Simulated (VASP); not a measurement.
# TiNi: cell size and functional

Which functional gives which lattice for TiNi? The starting structure is a measured crystal structure from the Crystallography Open Database. The first relaxation on each setting starts from this cell expanded by 3 % in volume.

Calculated with VASP 6.6.1; Kohn-Sham DFT with plane waves and PAW; PBEsol, LDA, PBE and PBEsol + D3(BJ).

### 1. Set-up

It takes space group P2_1/m (No. 11, monoclinic). The conventional cell has a = 2.884 Å, b = 4.106 Å, c = 4.667 Å, α = 90.00°, β = 97.94°, γ = 90.00°. Nearest to Ni lie 7 Ti at 2.51 to 2.62 Å and 2 Ni at 2.61 Å. Ti has 7 Ni at 2.51 to 2.62 Å nearest. Farther neighbours are not listed.

Coordinates:

```xyz
4
Lattice="2.8837 0.0000 0.0000 0.0000 4.1062 0.0000 -0.6446 0.0000 4.6227" Properties=species:S:1:pos:R:3 pbc="T T T"
Ni   -0.0011    3.0796    0.8080
Ni    2.2402    1.0266    3.8146
Ti    1.5161    1.0266    1.3017
Ti    0.7230    3.0796    3.3209
```

### 2. Relaxation with PBEsol

PBEsol restores the gradient expansion of exchange and is tuned for the cells of solids. This run starts from the cell of an earlier relaxation, which isn't shown; the restart sets up the plane waves anew.

File INCAR:

```
SYSTEM = TiNi
PREC = Accurate
ENCUT = 450
EDIFF = 1E-06
NELM = 100
ISMEAR = 1
SIGMA = 0.15
LREAL = .FALSE.
ALGO = Normal
GGA = PS
NBANDS = 33
ISPIN = 2
MAGMOM = 1 1 1 1
LASPH = .TRUE.
LMAXMIX = 4
LORBIT = 11
LWAVE = .FALSE.
LCHARG = .FALSE.
KPAR = 8
IBRION = 2
NSW = 50
ISIF = 3
EDIFFG = -0.006
```

File POSCAR:

```
TiNi
1.0
    2.8990934613      0.0000000000     -0.0801006420
    0.0000000000      3.9747632690      0.0000000000
   -0.7749389975      0.0000000000      4.6209231842
Ni Ti
2 2
Direct
    0.0581895434      0.7500000000      0.1713989747
    0.9418104566      0.2500000000      0.8286010253
    0.6054571560      0.2500000000      0.2835743646
    0.3945428440      0.7500000000      0.7164256354
```

File KPOINTS:

```
Automatic mesh
0
Gamma
12 10 8
0 0 0
```

PAW data sets: Ni and Ti_sv (PBE family, release 64).

On the command line:

```
mpirun -np 8 vasp_std
```

Output:

```text
[banner, memory and clock lines left out]
running    8 mpi-ranks, on    1 nodes
 distrk:  each k-point on    1 cores,    8 groups
 distr:  one band on    1 cores,    1 groups

 POSCAR found type information on POSCAR NiTi
 POSCAR found :  2 types and       4 ions
|                                                                             |
|           W    W    AA    RRRRR   N    N  II  N    N   GGGG   !!!           |
|           W    W   A  A   R    R  NN   N  II  NN   N  G    G  !!!           |
|           W    W  A    A  R    R  N N  N  II  N N  N  G       !!!           |
|           W WW W  AAAAAA  RRRRR   N  N N  II  N  N N  G  GGG   !            |
|           WW  WW  A    A  R   R   N   NN  II  N   NN  G    G                |
|           W    W  A    A  R    R  N    N  II  N    N   GGGG   !!!           |
|                                                                             |
|     For optimal performance we recommend to set                             |
|       NCORE = 2 up to number-of-cores-per-socket                            |
|     NCORE specifies how many cores store one orbital (NPAR=cpu/NCORE).      |
|     This setting can greatly improve the performance of VASP for DFT.       |
|     The default, NCORE=1 might be grossly inefficient on modern             |
|     multi-core architectures or massively parallel machines. Do your        |
|     Unfortunately you need to use the default for GW and RPA                |
|     calculations (for HF NCORE is supported but not extensively tested      |
|     yet).                                                                   |
|                                                                             |

|                                                                             |
|               ----> ADVICE to this user running VASP <----                  |
|                                                                             |
|     You enforced a specific xc type in the INCAR file but a different       |
|     [... a line on the potential file left out ...]
|     I HOPE YOU KNOW WHAT YOU ARE DOING!                                     |
|                                                                             |

 LDA part: xc-table for (Slater+PW92), standard interpolation
 POSCAR, INCAR and KPOINTS ok, starting setup
 FFT: planning ... GRIDC
 FFT: planning ... GRID_SOFT
 FFT: planning ... GRID
 WAVECAR not read
 entering main loop
       N       E                     dE             d eps       ncg     rms          rms(c)
DAV:   1     0.416762061632E+03    0.41676E+03   -0.18955E+04 39840   0.163E+03
DAV:   2     0.129295682047E+02   -0.40383E+03   -0.38914E+03 40039   0.426E+02
DAV:   3    -0.315463397408E+02   -0.44476E+02   -0.43039E+02 61530   0.137E+02
DAV:   4    -0.350975842599E+02   -0.35512E+01   -0.35086E+01 53758   0.325E+01
DAV:   5    -0.352543775539E+02   -0.15679E+00   -0.15676E+00 52188   0.602E+00    0.233E+01
DAV:   6    -0.331355229580E+02    0.21189E+01   -0.37043E+01 45248   0.725E+01    0.152E+01
DAV:   7    -0.332304780780E+02   -0.94955E-01   -0.26061E+01 55266   0.569E+01    0.214E+01
DAV:   8    -0.306356193425E+02    0.25949E+01   -0.90004E+00 53192   0.378E+01    0.314E+00
DAV:   9    -0.305851407675E+02    0.50479E-01   -0.54798E-01 56012   0.789E+00    0.176E+00
DAV:  10    -0.305912428726E+02   -0.61021E-02   -0.81687E-02 48001   0.186E+00    0.139E+00
DAV:  11    -0.305898843373E+02    0.13585E-02   -0.20765E-02 56401   0.163E+00    0.430E-01
DAV:  12    -0.305888951020E+02    0.98924E-03   -0.18827E-03 46936   0.400E-01    0.290E-01
DAV:  13    -0.305881106705E+02    0.78443E-03   -0.14220E-03 51716   0.341E-01    0.111E-01
DAV:  14    -0.305879590992E+02    0.15157E-03   -0.26796E-04 55720   0.147E-01    0.291E-02
DAV:  15    -0.305879563730E+02    0.27263E-05   -0.31689E-05 42970   0.421E-02    0.116E-02
DAV:  16    -0.305879560219E+02    0.35106E-06   -0.14747E-06 30784   0.111E-02
   1 F= -.30587956E+02 E0= -.30589285E+02  d E =-.305880E+02  mag=     0.0001
 curvature:   0.00 expect dE= 0.000E+00 dE for cont linesearch  0.000E+00
 trial: gam= 0.00000 g(F)=  0.238E-05 g(S)=  0.336E-03 ort = 0.000E+00 (trialstep = 0.100E+01)
 search vector abs. value=  0.339E-03
 bond charge predicted
       N       E                     dE             d eps       ncg     rms          rms(c)
DAV:   1    -0.305963637793E+02   -0.84074E-02   -0.13941E-01 54035   0.409E+00    0.871E-01
DAV:   2    -0.306126652982E+02   -0.16302E-01   -0.13730E-01 49663   0.457E+00    0.162E+00
DAV:   3    -0.305882476354E+02    0.24418E-01   -0.76060E-02 54313   0.366E+00    0.281E-01
DAV:   4    -0.305876763953E+02    0.57124E-03   -0.31731E-03 62512   0.453E-01    0.869E-02
DAV:   5    -0.305877040830E+02   -0.27688E-04   -0.25941E-04 64112   0.787E-02    0.581E-02
DAV:   6    -0.305877573883E+02   -0.53305E-04   -0.15099E-04 63078   0.537E-02    0.229E-02
DAV:   7    -0.305877643317E+02   -0.69433E-05   -0.14630E-05 48761   0.257E-02    0.737E-03
DAV:   8    -0.305877650873E+02   -0.75561E-06   -0.20431E-06 36545   0.103E-02
   2 F= -.30587765E+02 E0= -.30589080E+02  d E =0.190935E-03  mag=    -0.0000
 trial-energy change:    0.000191  1 .order    0.000095   -0.000339    0.000530
 step:   0.2624(harm=  0.3900)  dis= 0.00006  next Energy=   -30.587999 (dE=-0.427E-04)
 bond charge predicted
       N       E                     dE             d eps       ncg     rms          rms(c)
DAV:   1    -0.305926403596E+02   -0.48760E-02   -0.76057E-02 54100   0.303E+00    0.638E-01
DAV:   2    -0.306014875437E+02   -0.88472E-02   -0.73418E-02 49540   0.332E+00    0.123E+00
DAV:   3    -0.305883070720E+02    0.13180E-01   -0.42688E-02 54497   0.273E+00    0.219E-01
DAV:   4    -0.305879461668E+02    0.36091E-03   -0.17167E-03 62667   0.346E-01    0.729E-02
DAV:   5    -0.305879458331E+02    0.33372E-06   -0.14588E-04 65271   0.622E-02    0.431E-02
DAV:   6    -0.305879692110E+02   -0.23378E-04   -0.71947E-05 61662   0.345E-02    0.213E-02
DAV:   7    -0.305879715552E+02   -0.23442E-05   -0.89266E-06 54854   0.213E-02    0.574E-03
DAV:   8    -0.305879714833E+02    0.71883E-07   -0.13471E-06 30288   0.898E-03
   3 F= -.30587971E+02 E0= -.30589296E+02  d E =-.154614E-04  mag=     0.0000
 curvature:  -0.19 expect dE=-0.547E-05 dE for cont linesearch -0.445E-06
 trial: gam= 0.17055 g(F)=  0.385E-05 g(S)=  0.255E-04 ort =-0.284E-04 (trialstep = 0.852E+00)
 search vector abs. value=  0.295E-04
 reached required accuracy - stopping structural energy minimisation
```

Run time: 96 s. Hardware: 8 MPI ranks of AMD EPYC 9R45, shared host; peak memory 5.1 GiB.

The logs omit lines about the potential files and the build; timing stands in the text.

OUTCAR, selected parts (step 2):

```text
ion  position               nearest neighbor table
   1  0.058  0.750  0.171-   3 2.49   3 2.49   4 2.51   3 2.53   3 2.53   2 2.54   2 2.54   4 2.55
                             4 2.58
   2  0.942  0.250  0.829-   4 2.49   4 2.49   3 2.51   4 2.53   4 2.53   1 2.54   1 2.54   3 2.55
                             3 2.58
   3  0.605  0.250  0.284-   1 2.49   1 2.49   2 2.51   1 2.53   1 2.53   2 2.55   2 2.58
   4  0.395  0.750  0.716-   2 2.49   2 2.49   1 2.51   2 2.53   2 2.53   1 2.55   1 2.58

  LATTYP: Found a simple monoclinic cell.
 ALAT       =     2.9001998225
 B/A-ratio  =     1.3705135895
 C/A-ratio  =     1.6155618240
 COS(beta)  =    -0.1925681167

 Subroutine GETGRP returns: Found  4 space group operations
 (whereof  2 operations were pure point group operations)

The static configuration has the point symmetry S_2 .
 The point group associated with its full space group is C_2h.

 Found    300 irreducible k-points:

   k-points           NKPTS =    300   k-points in BZ     NKDIM =    300   number of bands    NBANDS=     33

   dimension x,y,z NGX =    20 NGY =   28 NGZ =   32
   dimension x,y,z NGXF=    40 NGYF=   56 NGZF=   64

   ENCUT  =  450.0 eV  33.07 Ry    5.75 a.u.   5.02  6.88  8.10*2*pi/ulx,y,z

   NELECT =      44.0000    total number of electrons

 k-points in reciprocal lattice and weights: Automatic mesh
   0.00000000  0.00000000  0.00000000       0.001
   0.08333333  0.00000000  0.00000000       0.002
   0.16666667  0.00000000  0.00000000       0.002
   0.25000000  0.00000000  0.00000000       0.002
   0.33333333  0.00000000  0.00000000       0.002
   0.41666667  0.00000000  0.00000000       0.002
   0.50000000  0.00000000  0.00000000       0.001
   0.00000000  0.10000000  0.00000000       0.002
   0.08333333  0.10000000  0.00000000       0.004
[...]
0.41666667  0.50000000  0.50000000       0.002
   0.50000000  0.50000000  0.50000000       0.001

 average (electrostatic) potential at core
       1 -82.0243       2 -82.0243       3 -71.3176       4 -71.3176

 E-fermi :   9.4627

 spin component 1
 k-point     1 :       0.0000    0.0000    0.0000
  band No.  band energies     occupation
    ...
     17       7.3587      1.00000
     18       7.7227      1.00000
     19       7.8256      1.00000
     20       7.8381      1.00000
     21       9.0046      1.00007
     22       9.6911     -0.02663
     23       9.8811     -0.00029
     24       9.9516     -0.00002
     25      11.1063     -0.00000
     26      11.3987     -0.00000
    ...

 k-point     2 :       0.0833    0.0000    0.0000
  band No.  band energies     occupation
    ...
     17       7.3362      1.00000
     18       7.6739      1.00000
     19       7.8061      1.00000
     20       7.8675      1.00000
     21       8.9269      1.00000
     22       9.7026     -0.02307
     23       9.8512     -0.00077
     24      10.0325     -0.00000
     25      10.5494     -0.00000
     26      11.3313     -0.00000
    ...

 k-point     3 :       0.1667    0.0000    0.0000
  band No.  band energies     occupation
    ...
     17       7.2771      1.00000
     18       7.5770      1.00000
     19       7.7445      1.00000
     20       7.9623      1.00000
     21       8.7614      1.00000
     22       9.5024      0.28458
     23       9.7313     -0.01480
     24      10.1085     -0.00000
     25      10.3077     -0.00000
     26      11.2087     -0.00000
    ...

 k-point     4 :       0.2500    0.0000    0.0000
  band No.  band energies     occupation
    ...
     18       7.5459      1.00000
     19       7.6411      1.00000
     20       8.1243      1.00000
     21       8.6222      1.00000
     22       8.8707      1.00000
     23       9.7454     -0.01138
     24      10.0643     -0.00000
     25      10.7608     -0.00000
     26      11.0691     -0.00000
     27      11.1067     -0.00000
    ...

 k-point     5 :       0.3333    0.0000    0.0000
  band No.  band energies     occupation
    ...
     18       7.5175      1.00000
     19       7.6642      1.00000
     20       8.2793      1.00000
     21       8.3694      1.00000
     22       8.6045      1.00000
     23       9.6457     -0.03545
     24      10.0416     -0.00000
     25      10.9291     -0.00000
     26      10.9315     -0.00000
     27      11.2838     -0.00000
    ...

 k-point     6 :       0.4167    0.0000    0.0000
  band No.  band energies     occupation
    ...
     19       7.9483      1.00000
     20       8.0727      1.00000
     21       8.3032      1.00000
     22       8.7761      1.00000
     23       9.3746      0.91428
     24      10.0060     -0.00000
     25      10.7265     -0.00000
     26      10.9082     -0.00000
     27      11.1552     -0.00000
     28      12.1857     -0.00000
    ...

  Total        0.0226459      0.0012360      0.0218437      0.0000000      0.0000000     -0.0236838
  in kB        0.6851710      0.0373968      0.6608973      0.0000000      0.0000000     -0.7165739
  external PRESSURE =       0.4611550 kB  Pullay stress =       0.0000000 kB

  energy-cutoff  :      450.00
  volume of cell :       52.95
      direct lattice vectors                 reciprocal lattice vectors
     2.898353807  0.000000000 -0.080327543     0.346635378  0.000000000  0.058161478
     0.000000000  3.973372245  0.000000000     0.000000000  0.251675388  0.000000000
    -0.775136237  0.000000000  4.619718286     0.006027287  0.000000000  0.217474726

 POSITION                                       TOTAL-FORCE (eV/Angst)
 -----------------------------------------------------------------------------------
      0.03581      2.98003      0.78720         0.001369     -0.000000      0.005418
      2.08740      0.99334      3.75219        -0.001369     -0.000000     -0.005418
      1.53503      0.99334      1.26140         0.001368     -0.000000      0.002599
      0.58818      2.98003      3.27799        -0.001368      0.000000     -0.002599
 -----------------------------------------------------------------------------------
    total drift:                                0.000000      0.000000     -0.000000

  FREE ENERGIE OF THE ION-ELECTRON SYSTEM (eV)
  ---------------------------------------------------
  free  energy   TOTEN  =       -30.5879714833 eV

  energy  without entropy=      -30.5919463660  energy(sigma->0) =      -30.58929644

 reached required accuracy - stopping structural energy minimisation

 total charge
# of ion       s       p       d       tot
------------------------------------------
    1        0.611   0.547   8.321   9.479
    2        0.611   0.547   8.321   9.479
    3        2.242   6.168   1.879  10.289
    4        2.242   6.168   1.879  10.289
--------------------------------------------------
tot          5.707  13.431  20.399  39.537

 magnetization (x)
# of ion       s       p       d       tot
------------------------------------------
    1       -0.000   0.000   0.000   0.000
    2       -0.000   0.000   0.000   0.000
    3        0.000  -0.000   0.000   0.000
    4        0.000  -0.000   0.000   0.000
--------------------------------------------------
tot          0.000   0.000   0.000   0.000

[... 4 further parts left out ...]
```

CONTCAR:

```
TiNi
   1.00000000000000
     2.8983538072690971    0.0000000000000000   -0.0803275427397429
     0.0000000000000000    3.9733722451676372    0.0000000000000000
    -0.7751362366060015    0.0000000000000000    4.6197182860314312
  Ni              Ti
     2     2
Direct
     0.0581993259864939    0.7500000000000000    0.1714117008964499
     0.9418006740135062    0.2500000000000000    0.8285882991035501
     0.6054621137712076    0.2500000000000000    0.2835756971783239
     0.3945378862287924    0.7500000000000000    0.7164243028216761
```

The moments of the start collapse, so the state is non-magnetic; other starts or orders were not tried. The PAW data sets were made with PBE, which is usual practice but a small mismatch for other functionals. The run keeps the 4 symmetry operations of its start, so it cannot find a distortion of lower symmetry.

With PBEsol the relaxed cell holds 13.239 Å³ an atom, -3.26 % against the measured cell, with a = 2.899 Å, b = 3.973 Å and c = 4.684 Å.

### 3. Relaxation with LDA

LDA, the lowest rung, knows the local density alone. This run starts from the cell of an earlier relaxation, which isn't shown and hadn't converged.

INCAR: that of step 2 with these lines changed.

```diff
@@ -9,3 +9,3 @@
 ALGO = Normal
-GGA = PS
+GGA = CA
 NBANDS = 33
```

File POSCAR:

```
TiNi
1.0
    2.8736329058      0.0000000000     -0.0966326410
    0.0000000000      3.9231066276      0.0000000000
   -0.7955002300      0.0000000000      4.5880811881
Ni Ti
2 2
Direct
    0.0616806448      0.7500000000      0.1716418127
    0.9383193552      0.2500000000      0.8283581873
    0.6095141627      0.2500000000      0.2837415485
    0.3904858373      0.7500000000      0.7162584515
```

KPOINTS is that of step 2.

Potentials, in the order of the species: Ni and Ti_sv (LDA family, release 64).

On the command line:

```
mpirun -np 8 vasp_std
```

Output:

```text
[banner, memory and clock lines left out]
running    8 mpi-ranks, on    1 nodes
[...]
[... a notice as in an earlier step ...]

 LDA part: xc-table for (Slater(with rela. corr.)+CA(PZ))
 , standard interpolation
 POSCAR, INCAR and KPOINTS ok, starting setup
[...]
entering main loop
       N       E                     dE             d eps       ncg     rms          rms(c)
DAV:   1     0.413875696165E+03    0.41388E+03   -0.18968E+04 39912   0.165E+03
DAV:   2     0.118275306265E+02   -0.40205E+03   -0.38731E+03 40025   0.427E+02
DAV:   3    -0.324224610358E+02   -0.44250E+02   -0.42783E+02 60746   0.138E+02
DAV:   4    -0.360442356554E+02   -0.36218E+01   -0.35758E+01 54197   0.328E+01
[...]
DAV:  15    -0.319707061391E+02    0.67952E-05   -0.16087E-05 49906   0.339E-02    0.147E-02
DAV:  16    -0.319707049867E+02    0.11525E-05   -0.24117E-06 34550   0.135E-02    0.573E-03
DAV:  17    -0.319707047831E+02    0.20357E-06   -0.36159E-07 20955   0.565E-03
[...]
3 F= -.31970762E+02 E0= -.31972249E+02  d E =-.567796E-04  mag=    -0.0000
   4 F= -.31970784E+02 E0= -.31972270E+02  d E =-.226212E-04  mag=    -0.0000
   5 F= -.31970816E+02 E0= -.31972298E+02  d E =-.546864E-04  mag=     0.0000
   6 F= -.31970819E+02 E0= -.31972299E+02  d E =-.570130E-04  mag=     0.0000
   7 F= -.31970844E+02 E0= -.31972324E+02  d E =-.253274E-04  mag=     0.0000
   8 F= -.31970893E+02 E0= -.31972371E+02  d E =-.746142E-04  mag=    -0.0000
   9 F= -.31970963E+02 E0= -.31972438E+02  d E =-.144223E-03  mag=     0.0000
  10 F= -.31971066E+02 E0= -.31972536E+02  d E =-.247432E-03  mag=     0.0000
  11 F= -.31971039E+02 E0= -.31972470E+02  d E =-.220441E-03  mag=    -0.0000
  12 F= -.31971086E+02 E0= -.31972546E+02  d E =-.267583E-03  mag=    -0.0000
  13 F= -.31971140E+02 E0= -.31972602E+02  d E =-.536711E-04  mag=     0.0000
  14 F= -.31971190E+02 E0= -.31972643E+02  d E =-.103877E-03  mag=     0.0000
  15 F= -.31971191E+02 E0= -.31972646E+02  d E =-.105323E-03  mag=     0.0000
  16 F= -.31971194E+02 E0= -.31972651E+02  d E =-.205414E-05  mag=    -0.0000
 trial-energy change:   -0.000002  1 .order   -0.000016   -0.000020   -0.000012
 step:   3.1842(harm=  3.1842)  dis= 0.00169  next Energy=   -31.971215 (dE=-0.237E-04)
 reached required accuracy - stopping structural energy minimisation
```

The job ended after 5.8 min (8 MPI ranks; peak memory 4.9 GiB; 46 min of CPU time).

OUTCAR, selected parts (step 3):

```text
  Total       -0.0187136     -0.0026571      0.0073787      0.0000000      0.0000000     -0.0005544
  in kB       -0.5837671     -0.0828882      0.2301764      0.0000000      0.0000000     -0.0172929
  external PRESSURE =      -0.1454930 kB  Pullay stress =       0.0000000 kB

 POSITION                                       TOTAL-FORCE (eV/Angst)
 -----------------------------------------------------------------------------------
      0.04822      2.93661      0.78155        -0.000166      0.000000     -0.000609
      1.97632      0.97887      3.70173         0.000166     -0.000000      0.000609
      1.53135      0.97887      1.23231         0.000120      0.000000     -0.000094
      0.49320      2.93661      3.25096        -0.000120      0.000000      0.000094
 -----------------------------------------------------------------------------------
    total drift:                                0.000000      0.000000      0.000000

  FREE ENERGIE OF THE ION-ELECTRON SYSTEM (eV)
  ---------------------------------------------------
  free  energy   TOTEN  =       -31.9711935360 eV

  energy  without entropy=      -31.9755653366  energy(sigma->0) =      -31.97265080

 magnetization (x)
# of ion       s       p       d       tot
------------------------------------------
    1        0.000   0.000   0.000   0.000
    2        0.000   0.000   0.000   0.000
    3       -0.000   0.000  -0.000  -0.000
    4       -0.000   0.000  -0.000  -0.000
--------------------------------------------------
tot         -0.000   0.000   0.000  -0.000

[... 2 parts as in an earlier step ...]

[... 2 further parts left out ...]
[key lines of the parts left out:]
E-fermi :   9.7713
```

Logs of long relaxations may skip ionic steps without a mark.

With LDA the relaxed cell holds 12.840 Å³ an atom, -6.17 % against the measured cell, with a = 2.871 Å, b = 3.915 Å and c = 4.688 Å. That is -3.01 % from PBEsol.

(Continued in part 2 of 2.)

[Lines on the potential files, build, host, timing and source positions are cut from VASP's logs without a mark.]

[Logs are printed without paths, hosts, clocks, repeated set-up lines and the standing remarks that a program may print on its own settings, such as how far it seeks lower states.]

[Hosts, paths, dates, database ids (printed as entryN), source tags and the programs' standing remarks are cut or masked in the printed files.]
